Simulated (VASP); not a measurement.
# A VASP study of CuTe (r2SCAN): structure first, properties next, part 3 of 6

Wanted: the relaxed cell of CuTe and its properties. The start is a cell from a database of measured crystal structures.

VASP 6.6.1; r2SCAN, no spin polarisation; plane waves and PAW (Cu, Te).

Still holding for the runs below: This run has no spin polarisation, although Cu can carry a moment. The k-mesh is coarse for a metal.

So far. Step 3 (Second relaxation): It ends with a largest force of 0.001 eV/Å and a pressure of -0.03 GPa. The volume moved by only 0.03 %, so the volume is settled. Step 4 (Density, ELF and potential (r2SCAN)): In this run the pressure is -0.01 GPa, small enough to go on.

### 5. Band structure (r2SCAN)

The mesh alone shows little of the dispersion and can miss band extrema, so KPOINTS_OPT adds a path through the symmetry points after the self-consistent cycle.

The input, INCAR:

```
SYSTEM = CuTe
PREC = Accurate
ENCUT = 400
EDIFF = 1E-06
NELM = 100
ISMEAR = 0
SIGMA = 0.05
LREAL = .FALSE.
ALGO = Normal
METAGGA = R2SCAN
LASPH = .TRUE.
NBANDS = 31
LORBIT = 11
LWAVE = .FALSE.
LCHARG = .FALSE.
KPAR = 4
```

The input, POSCAR:

```
CuTe
1.0
    3.3546047755      0.0000000000      0.0000000000
    0.0000000000      3.9925687680      0.0000000000
    0.0000000000      0.0000000000      7.1981186555
Cu Te
2 2
Direct
    0.0000000000      0.5000000000      0.4721358908
    0.5000000000      0.0000000000      0.5278641092
    0.0000000000      0.0000000000      0.2423072613
    0.5000000000      0.5000000000      0.7576927387
```

The input, KPOINTS:

```
Automatic mesh
0
Gamma
6 5 3
0 0 0
```

The input, KPOINTS_OPT:

```
Line mode
16
Line-mode
Reciprocal
  0.00000000   0.00000000   0.00000000 GAMMA
  0.50000000   0.00000000   0.00000000 X

  0.50000000   0.00000000   0.00000000 X
  0.50000000   0.50000000   0.00000000 S

  0.50000000   0.50000000   0.00000000 S
  0.00000000   0.50000000   0.00000000 Y

  0.00000000   0.50000000   0.00000000 Y
  0.00000000   0.00000000   0.00000000 GAMMA

  0.00000000   0.00000000   0.00000000 GAMMA
  0.00000000   0.00000000   0.50000000 Z

  0.00000000   0.00000000   0.50000000 Z
  0.50000000   0.00000000   0.50000000 U

  0.50000000   0.00000000   0.50000000 U
  0.50000000   0.50000000   0.50000000 R

  0.50000000   0.50000000   0.50000000 R
  0.00000000   0.50000000   0.50000000 T

  0.00000000   0.50000000   0.50000000 T
  0.00000000   0.00000000   0.50000000 Z

  0.00000000   0.50000000   0.00000000 Y
  0.00000000   0.50000000   0.50000000 T

  0.50000000   0.00000000   0.50000000 U
  0.50000000   0.00000000   0.00000000 X

  0.50000000   0.50000000   0.00000000 S
  0.50000000   0.50000000   0.50000000 R
```

PAW data sets: Cu and Te (PBE family, release 64).

Command:

```
$ mpirun -np 4 vasp_std
```

The log of the run:

```text
[... set-up lines as in an earlier step ...]
 entering main loop
       N       E                     dE             d eps       ncg     rms          rms(c)
DAV:   1     0.167102293584E+03    0.16710E+03   -0.11904E+04  1488   0.103E+03
DAV:   2    -0.603460979991E+02   -0.22745E+03   -0.20895E+03  1544   0.246E+02
DAV:   3    -0.788867509392E+02   -0.18541E+02   -0.17782E+02  1841   0.881E+01
DAV:   4    -0.795277154959E+02   -0.64096E+00   -0.63936E+00  1867   0.154E+01
DAV:   5    -0.795578193977E+02   -0.30104E-01   -0.30100E-01  2182   0.333E+00    0.141E+01
DAV:   6    -0.750715756436E+02    0.44862E+01   -0.25719E+01  1812   0.118E+02    0.111E+01
DAV:   7    -0.727655150905E+02    0.23061E+01   -0.56262E+00  1904   0.615E+01    0.436E+00
DAV:   8    -0.729076270743E+02   -0.14211E+00   -0.10413E+00  2149   0.246E+01    0.286E+00
DAV:   9    -0.727838102384E+02    0.12382E+00   -0.45767E-01  2049   0.175E+01    0.832E-01
DAV:  10    -0.727932120097E+02   -0.94018E-02   -0.54380E-02  2301   0.564E+00    0.599E-01
DAV:  11    -0.727884465971E+02    0.47654E-02   -0.10530E-02  2393   0.226E+00    0.356E-01
DAV:  12    -0.727892709502E+02   -0.82435E-03   -0.12123E-03  2379   0.522E-01    0.250E-01
DAV:  13    -0.727877841911E+02    0.14868E-02   -0.29813E-03  1960   0.158E+00    0.480E-02
DAV:  14    -0.727878508578E+02   -0.66667E-04   -0.37292E-04  1768   0.903E-02    0.320E-02
DAV:  15    -0.727878523414E+02   -0.14836E-05   -0.11470E-05  2379   0.618E-02    0.253E-02
DAV:  16    -0.727878480731E+02    0.42684E-05   -0.60517E-06  2012   0.705E-02    0.123E-02
DAV:  17    -0.727878473651E+02    0.70797E-06   -0.85585E-07  1052   0.109E-02
   1 F= -.72787847E+02 E0= -.72786852E+02  d E =-.199002E-02
 Start KPOINTS_OPT (optional k-point list driver)
k-point batch [1-24\192]
       N       E                     dE             ncg
DAV:   1     0.729964750435E+04   -0.82249E+04     1488
DAV:   2     0.173620092901E+04   -0.55634E+04     1579
DAV:   3     0.124179217638E+04   -0.49441E+03     1820
DAV:   4     0.122444414768E+04   -0.17348E+02     1885
DAV:   5     0.122375966198E+04   -0.68449E+00     2160
DAV:   6     0.122374519966E+04   -0.14462E-01     1949
DAV:   7     0.122374469954E+04   -0.50012E-03     2192
DAV:   8     0.122374469705E+04   -0.24941E-05     1437
DAV:   9     0.122374469684E+04   -0.21000E-06     1094
[...]
k-point batch [169-192\192]
       N       E                     dE             ncg
DAV:   1     0.705814088839E+04   -0.18968E+05     1488
DAV:   2     0.160634743873E+04   -0.54518E+04     1593
DAV:   3     0.114921284011E+04   -0.45713E+03     1769
DAV:   4     0.113328929306E+04   -0.15924E+02     1814
DAV:   5     0.113267295191E+04   -0.61634E+00     2143
DAV:   6     0.113265833425E+04   -0.14618E-01     1974
DAV:   7     0.113265818510E+04   -0.14915E-03     2127
DAV:   8     0.113265818260E+04   -0.25088E-05     1431
DAV:   9     0.113265818241E+04   -0.18917E-06     1143
```

Wall time 2.4 min (4 MPI ranks of Intel Xeon Platinum 8124M at 3.00GHz (Skylake/Cascade Lake), shared host); peak memory 0.88 GiB.

Parts of OUTCAR (step 5):

```text
   k-points           NKPTS =     24   k-points in BZ     NKDIM =     24   number of bands    NBANDS=     31

   NELECT =      34.0000    total number of electrons

 E-fermi :   5.4486

 k-point     1 :       0.0000    0.0000    0.0000
  band No.  band energies     occupation
    ...
     11       2.7855      2.00000
     12       3.1970      2.00000
     13       3.5542      2.00000
     14       3.6727      2.00000
     15       4.6120      2.00000
     16       6.0528      0.00000
     17       6.2324      0.00000
     18       7.8979      0.00000
     19       8.2075      0.00000
     20       8.8873      0.00000
    ...

  Total        0.0008495      0.0056426      0.0151767      0.0000000      0.0000000      0.0000000
  in kB        0.0141178      0.0937731      0.2522172      0.0000000      0.0000000      0.0000000
  external PRESSURE =       0.1200360 kB  Pullay stress =       0.0000000 kB

 POSITION                                       TOTAL-FORCE (eV/Angst)
 -----------------------------------------------------------------------------------
      0.00000      1.99628      3.39849         0.000000      0.000000     -0.004352
      1.67730      0.00000      3.79963         0.000000      0.000000      0.004352
      0.00000      0.00000      1.74416         0.000000      0.000000     -0.000065
      1.67730      1.99628      5.45396         0.000000      0.000000      0.000065
 -----------------------------------------------------------------------------------
    total drift:                                0.000000      0.000000      0.000000

  FREE ENERGIE OF THE ION-ELECTRON SYSTEM (eV)
  ---------------------------------------------------
  free  energy   TOTEN  =       -72.7878473651 eV

  energy  without entropy=      -72.7858573429  energy(sigma->0) =      -72.78685235

[... 9 parts as in an earlier step ...]

[... 7 further parts left out ...]
```

Spin-orbit coupling is off here; with elements this heavy it splits and shifts levels by tenths of an eV or more.

Numbers from this step:

* bands: 31
* free energy (TOTEN): -72.7878 eV
* pressure: 0.01200 GPa

Electronic bands along the path, in eV, zero at the Fermi level; # counts the bands kept:

```csv
point,#11,#12,#13,#14,#15,#16,#17,#18
Γ,-1.89,-1.78,-0.84,0.60,0.78,2.45,2.76,3.44
0.47 of the way,-2.26,-1.81,-0.79,-0.66,-0.34,0.81,3.45,3.95
X,-2.48,-2.48,-1.29,-1.29,0.63,0.63,4.00,4.00
0.53 of the way,-2.50,-2.50,-1.45,-1.45,-0.95,-0.95,3.74,3.74
S,-2.29,-2.29,-1.83,-1.83,-1.55,-1.55,3.05,3.05
0.47 of the way,-2.33,-2.33,-1.83,-1.83,-0.95,-0.95,4.53,4.53
Y,-2.57,-2.57,-1.94,-1.94,2.15,2.15,4.71,4.71
0.47 of the way,-2.49,-2.11,-1.40,-1.28,1.38,2.45,3.92,4.40
Γ,-1.89,-1.78,-0.84,0.60,0.78,2.45,2.76,3.44
0.47 of the way,-1.85,-1.78,-1.37,0.43,0.85,2.33,3.34,3.60
Z,-1.96,-1.78,-1.78,0.23,0.95,2.17,3.56,4.05
0.47 of the way,-2.26,-1.69,-1.32,-0.66,-0.64,0.50,4.08,4.61
U,-2.45,-2.45,-0.70,-0.70,0.64,0.64,2.40,2.40
0.53 of the way,-2.50,-2.50,-1.38,-1.38,-0.66,-0.66,3.17,3.17
R,-2.36,-2.36,-1.97,-1.97,-1.40,-1.40,4.06,4.06
0.47 of the way,-2.38,-2.38,-1.64,-1.64,-0.68,-0.68,3.42,3.42
T,-2.57,-2.57,-1.43,-1.43,2.16,2.16,2.58,2.58
0.47 of the way,-2.49,-2.11,-1.70,-1.05,1.52,2.27,3.20,4.06
Z,-1.96,-1.78,-1.78,0.23,0.95,2.17,3.56,4.05
jump to Y,-2.57,-2.57,-1.94,-1.94,2.15,2.15,4.71,4.71
0.47 of the way,-2.57,-2.57,-1.74,-1.74,2.16,2.16,3.54,3.54
T,-2.57,-2.57,-1.43,-1.43,2.16,2.16,2.58,2.58
jump to U,-2.45,-2.45,-0.70,-0.70,0.64,0.64,2.40,2.40
0.53 of the way,-2.46,-2.46,-1.06,-1.06,0.64,0.64,3.20,3.20
X,-2.48,-2.48,-1.29,-1.29,0.63,0.63,4.00,4.00
jump to S,-2.29,-2.29,-1.83,-1.83,-1.55,-1.55,3.05,3.05
```

Of the projections kept (Cu, Te), the largest for each band there; the rest of the weight can lie on other orbitals:

```csv
point,#11,#12,#13,#14,#15,#16,#17,#18
Γ,Cu 0.68,Cu 1.00,Te 0.56,Te 0.59,Te 0.80,Te 0.83,Te 0.57,Cu 0.77
X,Cu 0.98,Cu 0.98,Cu 0.76,Cu 0.76,Te 0.61,Te 0.61,Te 0.57,Te 0.57
S,Cu 0.93,Cu 0.93,Cu 0.70,Cu 0.70,Cu 0.89,Cu 0.89,Cu 0.55,Cu 0.55
Y,Cu 1.00,Cu 1.00,Cu 0.88,Cu 0.88,Te 0.84,Te 0.84,Te 0.54,Te 0.54
Γ,Cu 0.68,Cu 1.00,Te 0.56,Te 0.59,Te 0.80,Te 0.83,Te 0.57,Cu 0.77
Z,Cu 0.77,Cu 0.63,Cu 1.00,Te 0.56,Te 0.79,Te 0.83,Cu 0.77,Te 0.61
```

There is no gap at this level.

### 6. Density of states (r2SCAN)

Here the states are counted by energy and projected on the atoms. The mesh is finer than in the run before.

Changes to INCAR since step 5:

```diff
@@ -5,3 +5,3 @@
 NELM = 100
-ISMEAR = 0
+ISMEAR = -5
 SIGMA = 0.05
@@ -16 +16,2 @@
 KPAR = 4
+NEDOS = 2001
```

POSCAR is that of step 5.

The input, KPOINTS:

```
Automatic mesh
0
Gamma
9 7 4
0 0 0
```

Command:

```
$ mpirun -np 4 vasp_std
```

The log of the run:

```text
[... set-up lines as in an earlier step ...]
 entering main loop
       N       E                     dE             d eps       ncg     rms          rms(c)
DAV:   1     0.170828599459E+03    0.17083E+03   -0.11900E+04  3720   0.103E+03
DAV:   2    -0.592179294061E+02   -0.23005E+03   -0.21039E+03  3860   0.249E+02
DAV:   3    -0.788916135463E+02   -0.19674E+02   -0.18798E+02  4662   0.904E+01
DAV:   4    -0.795647619856E+02   -0.67315E+00   -0.67094E+00  4751   0.158E+01
DAV:   5    -0.795959151281E+02   -0.31153E-01   -0.31132E-01  5420   0.337E+00    0.142E+01
DAV:   6    -0.751561820199E+02    0.44397E+01   -0.26104E+01  4662   0.119E+02    0.113E+01
DAV:   7    -0.727943584636E+02    0.23618E+01   -0.57150E+00  4855   0.617E+01    0.443E+00
DAV:   8    -0.729475982738E+02   -0.15324E+00   -0.10997E+00  5429   0.256E+01    0.291E+00
DAV:   9    -0.728154225174E+02    0.13218E+00   -0.48858E-01  5152   0.181E+01    0.885E-01
DAV:  10    -0.728265144841E+02   -0.11092E-01   -0.61377E-02  5588   0.617E+00    0.652E-01
DAV:  11    -0.728201672305E+02    0.63473E-02   -0.13059E-02  5817   0.266E+00    0.354E-01
DAV:  12    -0.728204222926E+02   -0.25506E-03   -0.15379E-03  4567   0.245E-01    0.198E-01
DAV:  13    -0.728195057492E+02    0.91654E-03   -0.18275E-03  4943   0.124E+00    0.410E-02
DAV:  14    -0.728195476791E+02   -0.41930E-04   -0.25625E-04  4546   0.761E-02    0.325E-02
DAV:  15    -0.728195489466E+02   -0.12675E-05   -0.10445E-05  5920   0.564E-02    0.249E-02
DAV:  16    -0.728195434837E+02    0.54629E-05   -0.85187E-06  4973   0.902E-02    0.108E-02
DAV:  17    -0.728195430565E+02    0.42725E-06   -0.93626E-07  2742   0.156E-02
   1 F= -.72819543E+02 E0= -.72819543E+02  d E =0.000000E+00
 -----------------------------------------------------------------------------
|                                                                             |
|           W    W    AA    RRRRR   N    N  II  N    N   GGGG   !!!           |
|           W    W   A  A   R    R  NN   N  II  NN   N  G    G  !!!           |
|           W    W  A    A  R    R  N N  N  II  N N  N  G       !!!           |
|           W WW W  AAAAAA  RRRRR   N  N N  II  N  N N  G  GGG   !            |
|           WW  WW  A    A  R   R   N   NN  II  N   NN  G    G                |
|           W    W  A    A  R    R  N    N  II  N    N   GGGG   !!!           |
|                                                                             |
|     Tetrahedron method does not include variations of the Fermi             |
|     occupations, so forces and stress will be inaccurate. We suggest        |
|     using a different smearing scheme ISMEAR = 1 or 2 for metals in         |
|     relaxations.                                                            |
|                                                                             |
 -----------------------------------------------------------------------------
```

It took 87 s on 4 MPI ranks; peak memory 0.98 GiB; 5.4 min of CPU time.

From OUTCAR (step 6):

```text
   k-points           NKPTS =     60   k-points in BZ     NKDIM =     60   number of bands    NBANDS=     31

   NELECT =      34.0000    total number of electrons

 E-fermi :   5.4209

 k-point     1 :       0.0000    0.0000    0.0000
  band No.  band energies     occupation
    ...
     11       2.7791      2.00000
     12       3.1745      2.00000
     13       3.5368      2.00000
     14       3.6510      2.00000
     15       4.6064      2.00000
     16       6.0385     -0.41109
     17       6.2565      0.00000
     18       7.9318      0.00000
     19       8.2058      0.00000
     20       8.8680      0.00000
    ...

  Total       -0.2818620     -0.0848557      0.3945446      0.0000000      0.0000000      0.0000000
  in kB       -4.6841888     -1.4101939      6.5568307      0.0000000      0.0000000      0.0000000
  external PRESSURE =       0.1541493 kB  Pullay stress =       0.0000000 kB

 POSITION                                       TOTAL-FORCE (eV/Angst)
 -----------------------------------------------------------------------------------
      0.00000      1.99628      3.39849         0.000000      0.000000     -0.014579
      1.67730      0.00000      3.79963         0.000000      0.000000      0.014579
      0.00000      0.00000      1.74416         0.000000      0.000000     -0.133244
      1.67730      1.99628      5.45396         0.000000      0.000000      0.133244
 -----------------------------------------------------------------------------------
    total drift:                                0.000000      0.000000      0.000000

  FREE ENERGIE OF THE ION-ELECTRON SYSTEM (eV)
  ---------------------------------------------------
  free  energy   TOTEN  =       -72.8195430565 eV

  energy  without entropy=      -72.8195430565  energy(sigma->0) =      -72.81954306

[... 7 parts as in an earlier step ...]

[... 9 further parts left out ...]
```

On this mesh force components of up to 0.13 eV/Å appear, so the relaxed positions are not converged with the sampling. With tetrahedra the forces and stress of a metal are not exact derivatives of the energy.

This step gave:

| Quantity | Value |
| --- | --- |
| irreducible k-points | 60 |
| free energy (TOTEN) | -72.8195 eV |
| Fermi energy | 5.421 eV |
| pressure | 0.01541 GPa |
| DOS at the Fermi level | 1.576 states/eV/cell |

The density of states has structure finer than the step of the table below, so its rows give means over 0.5 eV, whole bins alone (the curve runs from -12.0 to 5.75 eV). Peaks (eV: height): total -3.59: 10.1, -3.19: 17.2, -2.72: 14.0, -2.40: 13.8; Cu d -3.59: 6.76, -3.19: 13.5, -2.72: 12.2, -2.40: 12.5; Te p -5.49: 1.48, -3.90: 1.51, -3.59: 1.19, -1.45: 1.11; Cu p -3.19: 0.279, -2.80: 0.249, 3.61: 0.306, 5.27: 0.291; Cu s -5.49: 0.774, 3.61: 0.524.

States under -12.0 eV and over 5.7 eV are left out. Table of density of states by energy, zero at the Fermi level; means over each step; values in states/eV/cell:

```csv
energy (eV),total,Cu d,Te p,Cu p,Cu s,Te s
-11.5,2.02,0.0417,0.0233,0.0503,0.0461,1.28
-11.0,1.64,0.0454,0.0158,0.0442,0.0203,1.09
-10.5,0.0285,9.4e-4,2.3e-4,8.4e-4,2.1e-5,0.0195
-10.0,0,0,0,0,0,0
-9.5,0,0,0,0,0,0
-9.0,0,0,0,0,0,0
-8.5,0,0,0,0,0,0
-8.0,0,0,0,0,0,0
-7.5,0,0,0,0,0,0
-7.0,0,0,0,0,0,0
-6.5,6.4e-4,5.6e-5,1.2e-4,2.8e-6,1.2e-4,4.2e-5
-6.0,0.378,0.0365,0.0723,0.00509,0.0718,0.0244
-5.5,3.69,0.497,0.838,0.0882,0.518,0.124
-5.0,2.58,0.499,0.564,0.0725,0.304,0.0720
-4.5,3.18,1.38,0.586,0.0837,0.106,0.0456
-4.0,5.76,2.97,0.997,0.153,0.0850,0.0812
-3.5,7.97,5.68,0.758,0.144,0.0497,0.0593
-3.0,12.8,10.2,0.714,0.221,0.0425,0.0814
-2.5,9.80,8.72,0.258,0.104,0.0210,0.0273
-2.0,2.63,1.79,0.282,0.0868,0.0156,0.0168
-1.5,4.53,2.32,0.827,0.178,0.0651,0.0266
-1.0,3.36,1.52,0.767,0.136,0.0517,0.0234
-0.5,2.52,0.923,0.726,0.104,0.0238,0.0239
0.0,1.66,0.487,0.579,0.0602,0.0112,0.0198
0.5,1.29,0.299,0.522,0.0421,0.00726,0.0156
1.0,0.802,0.132,0.357,0.0279,0.00422,0.0129
1.5,0.597,0.0740,0.303,0.0132,0.00236,0.00883
2.0,0.455,0.0537,0.246,0.00600,9.9e-4,0.00502
2.5,0.209,0.0163,0.0686,0.0104,0.0138,0.00475
3.0,0.931,0.0576,0.0904,0.0780,0.116,0.0299
3.5,2.89,0.208,0.308,0.219,0.366,0.0894
4.0,2.66,0.204,0.376,0.150,0.374,0.0785
4.5,2.52,0.199,0.427,0.125,0.369,0.0647
5.0,1.89,0.136,0.249,0.181,0.235,0.0310
```

Force by atom:

```csv
atom,x (eV/Å),y (eV/Å),z (eV/Å),size
Cu1,0.000,0.000,-0.015,0.015
Cu2,0.000,0.000,0.015,0.015
Te3,0.000,0.000,-0.133,0.133
Te4,0.000,0.000,0.133,0.133
```

The finer mesh and the other smearing move the Fermi level by -0.03 eV from the 6×5×3 run, a small shift, which tests the Fermi level alone. Of the states within 0.3 eV of the Fermi level, the largest shares in the PAW spheres are Te p 35 % and Cu d 29 %. The rest lies in smaller channels or between the spheres.

[end of part 3 of 6]

[Lines on the potential files, build, host, timing and source positions are cut from VASP's logs without a mark.]

[Logs are printed without paths, hosts, clocks, repeated set-up lines and the standing remarks that a program may print on its own settings, such as how far it seeks lower states.]

[Hosts, paths, dates, database ids (printed as entryN), source tags and the programs' standing remarks are cut or masked in the printed files.]

[A measured line is paired with the nearest computed mode of its activity, which favours agreement.]

[In band tables of VASP the shares of atoms and orbitals are scaled to a sum of 1 inside the atoms' spheres.]
